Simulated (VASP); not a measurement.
# YbAl3 (Pm-3m) in VASP: relaxation of cell and atoms with LDA

Aim: the relaxation of cell and atoms of YbAl3 with LDA.

Program: VASP 6.6.1. These are calculated values, not measurements. Logs are shortened: lines on timing, memory, paths and dates and some standing lists are left out, and cuts for length are marked.

### Step 1. The cell of the first run

It takes space group Pm-3m (No. 221, cubic). The conventional cell has a = 4.134 Å, b = 4.134 Å, c = 4.134 Å, α = 90.00°, β = 90.00°, γ = 90.00°. Within 3.9 Å of Yb (site symmetry m-3m) lie 12 Al at 2.92 Å. Al (site symmetry 4/mmm) has 4 Yb at 2.92 Å and 8 Al at 2.92 Å within 3.9 Å.

### Step 2. Relaxation of cell and atoms, LDA

The input, INCAR:

```
SYSTEM = YbAl3
PREC = Accurate
ENCUT = 600
EDIFF = 1E-7
ISMEAR = -1
SIGMA = 0.15
LREAL = .False.
LASPH = .True.
NELM = 200
ALGO = Normal
ISIF = 3
LWAVE = .False.
LCHARG = .False.
GGA = CA
IBRION = 2
NSW = 80
EDIFFG = -0.001
GGA_COMPAT = .False.
NELMIN = 4
LMAXMIX = 6
```

The input, KPOINTS:

```
Automatic mesh
0
Gamma
  10 10 10
  0 0 0
```

The input, POSCAR:

```
YbAl3
1.0
    4.1342432086      0.0000000000      0.0000000000
    0.0000000000      4.1342432086      0.0000000000
    0.0000000000      0.0000000000      4.1342432086
Yb Al
1 3
Direct
    0.0000000000      0.0000000000      0.0000000000
    0.0000000000      0.5000000000      0.5000000000
    0.5000000000      0.5000000000      0.0000000000
    0.5000000000      0.0000000000      0.5000000000
```

Potentials or basis: VASP PAW PBE potentials, release 64 (Yb, Al).

The run is started by

```sh
> cat potpaw_PBE.64/Yb/POTCAR potpaw_PBE.64/Al/POTCAR > POTCAR
> mpirun -np 1 vasp_std > vasp.out
```

OUTCAR:

```text
SYSTEM = YbAl3
   PREC = Accurate
   ENCUT = 600
   EDIFF = 1E-7
   ISMEAR = -1
   LREAL = .False.
   LASPH = .True.
   NELM = 200
   ISIF = 3
   GGA = CA
   IBRION = 2
   NSW = 80
   EDIFFG = -0.001
   NELMIN = 4

 ion  position               nearest neighbor table
   1  0.000  0.000  0.000-   2 2.92   3 2.92   4 2.92   2 2.92   4 2.92   2 2.92   3 2.92   2 2.92
                             3 2.92   4 2.92   4 2.92   3 2.92
   2  0.000  0.500  0.500-   1 2.92   3 2.92   4 2.92   1 2.92   3 2.92   1 2.92   4 2.92   1 2.92
                             3 2.92   4 2.92   3 2.92   4 2.92
   3  0.500  0.500  0.000-   1 2.92   2 2.92   4 2.92   2 2.92   4 2.92   1 2.92   4 2.92   4 2.92
                             1 2.92   2 2.92   2 2.92   1 2.92
   4  0.500  0.000  0.500-   1 2.92   2 2.92   3 2.92   1 2.92   3 2.92   2 2.92   3 2.92   3 2.92
                             1 2.92   2 2.92   1 2.92   2 2.92

  LATTYP: Found a simple cubic cell.
 ALAT       =     4.1342432086

  Lattice vectors:

 A1 = (   4.1342432086,   0.0000000000,   0.0000000000)
 A2 = (   0.0000000000,   4.1342432086,   0.0000000000)
 A3 = (   0.0000000000,   0.0000000000,   4.1342432086)

Analysis of symmetry for initial positions (statically):
=====================================================================
 Subroutine PRICEL returns:
 Original cell was already a primitive cell.

 Routine SETGRP: Setting up the symmetry group for a
 simple cubic supercell.

 Subroutine GETGRP returns: Found 48 space group operations
 (whereof 48 operations were pure point group operations)
 out of a pool of 48 trial point group operations.

The static configuration has the point symmetry O_h .

Analysis of symmetry for dynamics (positions and initial velocities):
=====================================================================
 Subroutine PRICEL returns:
 Original cell was already a primitive cell.

 Routine SETGRP: Setting up the symmetry group for a
 simple cubic supercell.

 Subroutine GETGRP returns: Found 48 space group operations
 (whereof 48 operations were pure point group operations)
 out of a pool of 48 trial point group operations.

The dynamic configuration has the point symmetry O_h .

 Subroutine INISYM returns: Found 48 space group operations
 (whereof 48 operations are pure point group operations),
 and found     1 'primitive' translations

----------------------------------------------------------------------------------------

                                     Primitive cell

  volume of cell :      70.6623

  direct lattice vectors                    reciprocal lattice vectors
     4.134243209  0.000000000  0.000000000     0.241882238  0.000000000  0.000000000
     0.000000000  4.134243209  0.000000000     0.000000000  0.241882238  0.000000000
     0.000000000  0.000000000  4.134243209     0.000000000  0.000000000  0.241882238

  length of vectors
     4.134243209  4.134243209  4.134243209     0.241882238  0.241882238  0.241882238

  position of ions in fractional coordinates (direct lattice)
     0.000000000  0.000000000  0.000000000
     0.000000000  0.500000000  0.500000000
     0.500000000  0.500000000  0.000000000
     0.500000000  0.000000000  0.500000000

  ion indices of the primitive-cell ions
   primitive index   ion index
                 1           1
                 2           2
                 3           3
                 4           4

----------------------------------------------------------------------------------------

 KPOINTS: Automatic mesh

Automatic generation of k-mesh.
 Grid dimensions read from file:
 generate k-points for:   10   10   10

 Generating k-lattice:

  Cartesian coordinates                     Fractional coordinates (reciprocal lattice)
     0.024188224  0.000000000  0.000000000     0.100000000  0.000000000  0.000000000
     0.000000000  0.024188224  0.000000000     0.000000000  0.100000000  0.000000000
     0.000000000  0.000000000  0.024188224     0.000000000  0.000000000  0.100000000

  Length of vectors
     0.024188224  0.024188224  0.024188224

  Shift w.r.t. Gamma in fractional coordinates (k-lattice)
     0.000000000  0.000000000  0.000000000

 Subroutine IBZKPT returns following result:
 ===========================================

 Found     56 irreducible k-points:

 Following reciprocal coordinates:
            Coordinates               Weight
  0.000000  0.000000  0.000000      1.000000
  0.100000  0.000000  0.000000      6.000000
  0.200000  0.000000  0.000000      6.000000
  0.300000  0.000000  0.000000      6.000000
  0.400000  0.000000  0.000000      6.000000
  0.500000  0.000000  0.000000      3.000000
[... 16 lines left out ...]
  0.200000  0.100000  0.100000     24.000000
  0.300000  0.100000  0.100000     24.000000
 [... further k-points ...]
   k-points           NKPTS =     56   k-points in BZ     NKDIM =     56   number of bands    NBANDS=     20
   number of dos      NEDOS =    301   number of ions     NIONS =      4
   total plane-waves  NPLWV =  46656
   dimension x,y,z NGX =    36 NGY =   36 NGZ =   36
   dimension x,y,z NGXF=    72 NGYF=   72 NGZF=   72
   ions per type =               1   3
   NGX,Y,Z   is equivalent  to a cutoff of  14.48, 14.48, 14.48 a.u.
   NGXF,Y,Z  is equivalent  to a cutoff of  28.95, 28.95, 28.95 a.u.
 SYSTEM =  YbAl3
   PREC   = accura    normal or accurate (medium, high low for compatibility)
   ISTART =      0    job   : 0-new  1-cont  2-samecut
   ICHARG =      2    charge: 1-file 2-atom 10-const
   ISPIN  =      1    spin polarized calculation?
   LNONCOLLINEAR =      F non collinear calculations
   LSORBIT =      F    spin-orbit coupling
   LASPH  =      T    aspherical Exc in radial PAW
   ENCUT  =  600.0 eV  44.10 Ry    6.64 a.u.   8.26  8.26  8.26*2*pi/ulx,y,z
   NELM   =    200;   NELMIN=  4; NELMDL= -5     # of ELM steps
   EDIFF  = 0.1E-06   stopping-criterion for ELM
   LREAL  =      F    real-space projection
   EDIFFG = -.1E-02   stopping-criterion for IOM
   NSW    =     80    number of steps for IOM
   IBRION =      2    ionic relax: 0-MD 1-quasi-New 2-CG
   NFREE  =      1    steps in history (QN), initial steepest desc. (CG)
   ISIF   =      3    stress and relaxation
   ISYM   =      2    0-nonsym 1-usesym 2-fastsym
   POTIM  = 0.5000    time-step for ionic-motion
   TEBEG  =    0.0;   TEEND  =   0.0 temperature during run
   PSTRESS=    0.0 pullay stress
   NELECT =      33.0000    total number of electrons
   NUPDOWN=      -1.0000    fix difference up-down
   EMIN   =  10.00;   EMAX   =-10.00  energy-range for DOS
   EFERMI =   0.00;   METHOD = LEGACY
   ISMEAR =    -1;   SIGMA  =   0.15  broadening in eV -4-tet -1-fermi 0-gaus
   EFERMI_NEDOS =   21; number of points for ismear=-14 and -15
   IALGO  =     38    algorithm
   IMIX   =      4    mixing-type and parameters
     AMIX     =   0.40;   BMIX     =  1.00
     AMIX_MAG =   1.60;   BMIX_MAG =  1.00
  volume/ion in A,a.u.               =      17.67       119.21
  Fermi-wavevector in a.u.,A,eV,Ry     =   1.270136  2.400208 21.949527  1.613245
  Thomas-Fermi vector in A             =   2.403139
   LORBIT       =      0    0 simple, 1 ext, 2 COOP (PROOUT), +10 PAW based schemes
   GGA     = CA    functional components
   LHFCALC =     F    Hartree Fock is set to
   AEXX    =    0.0000 exact exchange contribution
   IVDW    =     0    specifies the selected vdW correction
   LEPSILON=     F    determine dielectric tensor
   LRPA    =     F    only Hartree local field effects (RPA)
 conjugate gradient relaxation of ions
 non-spin polarized calculation
  energy-cutoff  :      600.00
  volume of cell :       70.66
 maximum number of plane-waves:      2379
 NGX is ok and might be reduce to    36
   NGX = 17   NGY = 17   NGZ = 17

--------------------------------------- Ionic step        1  -------------------------------------------

 number of electron      32.9999990 magnetization

 Free energy of the ion-electron system (eV)
  ---------------------------------------------------
  ext. energy  EPLUGINS =         0.00000000
  ---------------------------------------------------
  free energy    TOTEN  =       -18.48827019 eV

  energy without entropy =      -18.26007685  energy(sigma->0) =      -18.37417352

------------------------ aborting loop because EDIFF is reached ----------------------------------------

  FORCE on cell =-STRESS in cart. coord.  units (eV):
  Direction    XX          YY          ZZ          XY          YZ          ZX
  --------------------------------------------------------------------------------------
  -------------------------------------------------------------------------------------
  Total       -0.0976775     -0.0976775     -0.0976775     -0.0000000     -0.0000000     -0.0000000
  in kB       -2.2147117     -2.2147117     -2.2147117     -0.0000000     -0.0000000     -0.0000000
  external PRESSURE =      -2.2147117 kB  Pullay stress =       0.0000000 kB
[... 95 lines left out ...]
  FREE ENERGIE OF THE ION-ELECTRON SYSTEM (eV)
  ---------------------------------------------------
  free  energy   TOTEN  =       -18.4881754394 eV

  energy  without entropy=      -18.2593711424  energy(sigma->0) =      -18.37377329

[... ionic steps 4 to 29 ...]

--------------------------------------- Ionic step       30  -------------------------------------------

 number of electron      32.9999988 magnetization

------------------------ aborting loop because EDIFF is reached ----------------------------------------

  FORCE on cell =-STRESS in cart. coord.  units (eV):
  Direction    XX          YY          ZZ          XY          YZ          ZX
  --------------------------------------------------------------------------------------
  -------------------------------------------------------------------------------------
  Total        0.0186264      0.0186264      0.0186264     -0.0000000      0.0000000     -0.0000000
  in kB        0.4197342      0.4197342      0.4197342     -0.0000000      0.0000000     -0.0000000
  external PRESSURE =       0.4197342 kB  Pullay stress =       0.0000000 kB
[... 61 lines left out ...]
  energy  without entropy=      -18.2595726168  energy(sigma->0) =      -18.37433881

--------------------------------------- Ionic step       32  -------------------------------------------

 number of electron      32.9999988 magnetization

 Free energy of the ion-electron system (eV)
  ---------------------------------------------------
  ext. energy  EPLUGINS =         0.00000000
  ---------------------------------------------------
  free energy    TOTEN  =       -18.48910529 eV

  energy without entropy =      -18.25961984  energy(sigma->0) =      -18.37436256

 E-fermi :   5.9383     XC(G=0): -10.9545

 val. band max:        5.9181444787   @ k =   0.2000   0.0000   0.0000
 cond. band min:       5.9505623959   @ k =   0.1000   0.1000   0.0000
 fundamental gap:      0.0324179171
 Fermi energy:         5.9382817333

 k-point     1 :       0.0000    0.0000    0.0000
  band No.  band energies     occupation
      1     -44.9405      2.00000
      2     -17.4274      2.00000
      3     -17.4274      2.00000
      4     -17.4274      2.00000
      5      -3.6133      2.00000
      6       3.4988      2.00000
[... 12 lines left out ...]
     19       8.6074      0.00000
[... 513 lines left out ...]
      4     -17.4295      2.00000
      5      -2.5429      2.00000
      6       0.9204      2.00000
[... 12 lines left out ...]
     19       7.6602      0.00002
     20       9.2613      0.00000

 [... further k-points ...]

------------------------ aborting loop because EDIFF is reached ----------------------------------------

  FORCE on cell =-STRESS in cart. coord.  units (eV):
  Direction    XX          YY          ZZ          XY          YZ          ZX
  --------------------------------------------------------------------------------------
  -------------------------------------------------------------------------------------
  Total        0.0022517      0.0022517      0.0022517     -0.0000000     -0.0000000     -0.0000000
  in kB        0.0507404      0.0507404      0.0507404     -0.0000000     -0.0000000     -0.0000000
  external PRESSURE =       0.0507404 kB  Pullay stress =       0.0000000 kB
[... 19 lines left out ...]
  FREE ENERGIE OF THE ION-ELECTRON SYSTEM (eV)
  ---------------------------------------------------
  free  energy   TOTEN  =       -18.4891052864 eV

  energy  without entropy=      -18.2596198428  energy(sigma->0) =      -18.37436256

 reached required accuracy - stopping structural energy minimisation
```

It took 56 min on 1 thread of Intel Xeon 8259CL, shared host; peak memory 0.28 GiB.

Results:

- Free energy: -18.4891 eV
- Relaxed volume: 17.78 Å³/atom
- Relaxed cell: a = 4.143 Å, b = 4.143 Å, c = 4.143 Å, α = 90.00°, β = 90.00°, γ = 90.00°
- Space group after relaxing (to 0.1 Å): Pm-3m (No. 221)
- Energy gained by relaxing: 0.2 meV/atom
- Ionic steps: 32
- Pressure after relaxing: 0.0 GPa
- Band gap on the k mesh: zero (an odd number of electrons rules out a gap without spin polarisation)

Step by step:
| step | energy change (eV) | largest force (eV/Å) | pressure (GPa) | volume (Å³) |
| --- | --- | --- | --- | --- |
| 1 | 0.0000 | 0.0000 | -0.22 | 70.66 |
| 2 | 0.0011 | 0.0000 | 1.43 | 70.41 |
| 3 | 0.0001 | 0.0000 | 0.63 | 70.64 |
| 4 | 0.0000 | 0.0000 | 0.58 | 70.66 |
| 5 | 0.0000 | 0.0000 | 0.62 | 70.66 |
| 6 | 0.0000 | 0.0000 | 0.51 | 70.66 |
| 7 | 0.0000 | 0.0000 | 0.58 | 70.66 |
| 8 | 0.0000 | 0.0000 | 0.54 | 70.66 |
| 9 | 0.0000 | 0.0000 | 0.56 | 70.66 |
| 10 | 0.0000 | 0.0000 | 0.56 | 70.66 |
| 11 | 0.0000 | 0.0000 | 0.56 | 70.66 |
| 12 | 0.0000 | 0.0000 | 0.56 | 70.66 |
| 13 | 0.0000 | 0.0000 | 0.56 | 70.66 |
| 14 | 0.0000 | 0.0000 | 0.56 | 70.66 |
| 15 | 0.0000 | 0.0000 | 0.56 | 70.66 |
| 16 | 0.0000 | 0.0000 | 0.56 | 70.66 |
| 17 | -0.0002 | 0.0000 | 0.42 | 70.74 |
| 18 | -0.0007 | 0.0000 | 0.16 | 70.98 |
| 19 | -0.0005 | 0.0000 | -0.27 | 71.45 |
| 20 | -0.0008 | 0.0000 | -0.09 | 71.16 |
| 21 | -0.0008 | 0.0000 | -0.45 | 71.09 |
| 22 | -0.0008 | 0.0000 | 0.27 | 71.01 |
| 23 | -0.0008 | 0.0000 | 0.20 | 71.05 |
| 24 | -0.0008 | 0.0000 | 0.12 | 71.07 |
| 25 | -0.0008 | 0.0000 | 0.10 | 71.08 |
| 26 | -0.0008 | 0.0000 | 0.13 | 71.08 |
| 27 | -0.0008 | 0.0000 | 0.09 | 71.10 |
| 28 | -0.0008 | 0.0000 | -0.01 | 71.10 |
| 29 | -0.0008 | 0.0000 | 0.08 | 71.10 |
| 30 | -0.0008 | 0.0000 | 0.04 | 71.10 |
| 31 | -0.0008 | 0.0000 | 0.06 | 71.10 |
| 32 | -0.0008 | 0.0000 | 0.01 | 71.10 |

Final structure:
```
Yb Al
1.0
     4.14277    0.00000    0.00000
     0.00000    4.14277    0.00000
     0.00000    0.00000    4.14277
Yb Al
1 3
Cartesian
  0.0000 0.0000 0.0000
  0.0000 2.0714 2.0714
  2.0714 2.0714 0.0000
  2.0714 0.0000 2.0714
```

Caveat: the PAW data sets were made with another functional, which shifts forces and pressure a little; spin-orbit coupling is left out, which moves the levels of the heavy elements. Spin polarisation is off, so any magnetic state and its effect on volume and gap are missing.
